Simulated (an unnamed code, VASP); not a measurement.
# Cross-check of In5Cl9 (R-3c) between VASP and the unnamed code, part 3 of 3

Wanted: the spread between two codes on one cell, functional and k mesh. Of the first pair: The structure shown is the start of the unnamed-code relaxation below; VASP solves that cell, so the two are compared at the walk's first step.

VASP 6.6.1 and the unnamed code.

So far. Step 3 (VASP: single point, PBEsol, start cell, pair 1): The run ends at a pressure of -0.96 GPa, with forces up to 0.089 eV/Å.

### 6. VASP: single point, PBEsol, relaxed cell, pair 2

Level of this step: PBEsol; plane waves and PAW (In_d, Cl) (VASP).

The same cell, functional, mesh and smearing now go to VASP, with its own data sets.

INCAR

```
SYSTEM = In5Cl9
PREC = Accurate
ENCUT = 500
EDIFF = 1E-06
NELM = 120
ISMEAR = -1
SIGMA = 0.01
LREAL = .FALSE.
ALGO = Normal
GGA = PS
NBANDS = 148
LORBIT = 11
LWAVE = .FALSE.
LCHARG = .FALSE.
ISIF = 2
LASPH = .TRUE.
GGA_COMPAT = .FALSE.
EFERMI = MIDGAP
KPAR = 4
```

POSCAR

```
In5Cl9
1.0
    6.1257171324      3.5366844516      5.8132256944
   -6.1257171324      3.5366844516      5.8132256944
    0.0000000000     -7.0733688544      5.8132257241
In Cl
10 18
Direct
    0.1462968095      0.1462968095      0.1462968095
    0.3537031905      0.3537031905      0.3537031905
    0.8537031905      0.8537031905      0.8537031905
    0.6462968095      0.6462968095      0.6462968095
    0.5582355021      0.2500000000      0.9417644979
    0.2500000000      0.9417644979      0.5582355021
    0.9417644979      0.5582355021      0.2500000000
    0.4417644979      0.7500000000      0.0582355021
    0.7500000000      0.0582355021      0.4417644979
    0.0582355021      0.4417644979      0.7500000000
    0.4150903949      0.5739522957      0.7732557983
    0.5739522957      0.7732557983      0.4150903949
    0.7732557983      0.4150903949      0.5739522957
    0.7267442017      0.9260477043      0.0849096051
    0.9260477043      0.0849096051      0.7267442017
    0.0849096051      0.7267442017      0.9260477043
    0.5849096051      0.4260477043      0.2267442017
    0.4260477043      0.2267442017      0.5849096051
    0.2267442017      0.5849096051      0.4260477043
    0.2732557983      0.0739522957      0.9150903949
    0.2500000000      0.4077922931      0.0922077069
    0.0922077069      0.2500000000      0.4077922931
    0.4077922931      0.0922077069      0.2500000000
    0.7500000000      0.5922077069      0.9077922931
    0.9077922931      0.7500000000      0.5922077069
    0.5922077069      0.9077922931      0.7500000000
    0.9150903949      0.2732557983      0.0739522957
    0.0739522957      0.9150903949      0.2732557983
```

KPOINTS

```
Automatic mesh
0
Gamma
3 3 3
0 0 0
```

The projector-augmented-wave data sets are In_d and Cl (PBE family, release 64).

The run is started by

```bash
mpirun -np 4 vasp_std
```

The program printed:

```text
[banner, memory and clock lines left out]
running    4 mpi-ranks, on    1 nodes
[...]
[... a notice as in an earlier step ...]

 [... a notice as in an earlier step ...]

 LDA part: xc-table for (Slater+PW92), standard interpolation
 POSCAR, INCAR and KPOINTS ok, starting setup
[...]
entering main loop
       N       E                     dE             d eps       ncg     rms          rms(c)
DAV:   1     0.320904297767E+04    0.32090E+04   -0.10506E+05  1784   0.183E+03
DAV:   2     0.636442981153E+03   -0.25726E+04   -0.25132E+04  1856   0.493E+02
DAV:   3    -0.197570133313E+02   -0.65620E+03   -0.62171E+03  2168   0.244E+02
DAV:   4    -0.937525380546E+02   -0.73996E+02   -0.73153E+02  2304   0.786E+01
[...]
DAV:  15    -0.921825973903E+02   -0.13065E-05   -0.35498E-06  1536   0.795E-03    0.752E-03
DAV:  16    -0.921825985032E+02   -0.11129E-05   -0.45291E-06  1696   0.573E-03    0.595E-03
DAV:  17    -0.921825982585E+02    0.24468E-06   -0.41207E-07  1104   0.316E-03
   1 F= -.92182598E+02 E0= -.92182598E+02  d E =0.000000E+00
```

OUTCAR, selected parts (step 6):

```text
  Total       -0.2528354     -0.2528354     -0.1979008      0.0000000      0.0000000      0.0000000
  in kB       -0.5360766     -0.5360766     -0.4196010      0.0000000      0.0000000      0.0000000
  external PRESSURE =      -0.4972514 kB  Pullay stress =       0.0000000 kB

 POSITION                                       TOTAL-FORCE (eV/Angst)
 -----------------------------------------------------------------------------------
      0.00000      0.00000      2.55137         0.000000     -0.000000     -0.011710
      0.00000      0.00000      6.16847         0.000000      0.000000      0.011710
      0.00000      0.00000     14.88831         0.000000      0.000000      0.011710
      0.00000      0.00000     11.27121         0.000000     -0.000000     -0.011710
      1.88816     -3.80297     10.17314         0.000612      0.001060     -0.000000
     -4.23755      0.26629     10.17314         0.000612     -0.001060      0.000000
      2.34939      3.53668     10.17314        -0.001224     -0.000000     -0.000000
     -1.88816      3.80297      7.26653        -0.000612     -0.001060      0.000000
      4.23755     -0.26629      7.26653        -0.000612      0.001060     -0.000000
     -2.34939     -3.53668      7.26653         0.001224     -0.000000     -0.000000
     -0.97314     -1.97159     10.24464        -0.001062     -0.001071     -0.000762
     -1.22088      1.82856     10.24464        -0.000396      0.001455     -0.000762
      2.19402      0.14303     10.24464         0.001458     -0.000384     -0.000762
     -1.22088      5.24481     10.10165        -0.000396     -0.001455      0.000762
[...]
-----------------------------------------------------------------------------------
    total drift:                                0.000000     -0.000000      0.000000

  FREE ENERGIE OF THE ION-ELECTRON SYSTEM (eV)
  ---------------------------------------------------
  free  energy   TOTEN  =       -92.1825982585 eV

  energy  without entropy=      -92.1825982585  energy(sigma->0) =      -92.18259826

[... 1 part as in an earlier step ...]

[... 2 further parts left out ...]
[key lines of the parts left out:]
E-fermi :   3.2567
```

The run ends at a pressure of -0.05 GPa, with forces up to 0.012 eV/Å.

### 7. Comparison

What differs besides the data sets and the points named for the pairs above, as far as they apply: the cutoff is 420 eV in the unnamed code and 500 eV in VASP; the unnamed code's pressure holds a Pulay correction, VASP's none. Total energies have different zeros and are not compared.

The two programs side by side:

| quantity | unnamed code | VASP | difference |
| --- | --- | --- | --- |
| pressure (GPa) | 0.01 | -0.05 | +0.06 |
| gap on the k mesh (eV) | 2.625 | 2.638 | -0.012 |

The largest component of a force difference here is 8 meV/Å. A gap on the mesh is an upper bound, since the band edges may lie between its points.

### 8. What came out

```
r.m.s. force difference (single point, PBEsol, start cell, pair 1)           : 2.1 meV/Å
difference in gap on the k mesh (single point, PBEsol, relaxed cell, pair 2) : -0.012 eV
```

**Reading.** The r.m.s. force difference is 2.1 meV/Å (single point, PBEsol, start cell, pair 1), within the 12 meV/Å picked in this series as the mark of a large difference. Such differences can come from data sets, numerical settings and the points named under the comparisons, not from the functional's error against experiment.

[Lines on the potential files, build, host, timing and source positions are cut from VASP's logs without a mark.]

[Logs are printed without paths, hosts, clocks, repeated set-up lines and the standing remarks that a program may print on its own settings, such as how far it seeks lower states.]

[Hosts, paths, dates, database ids (printed as entryN), source tags and the programs' standing remarks are cut or masked in the printed files.]

[VASP runs that did not converge can be left out without a line of their own.]
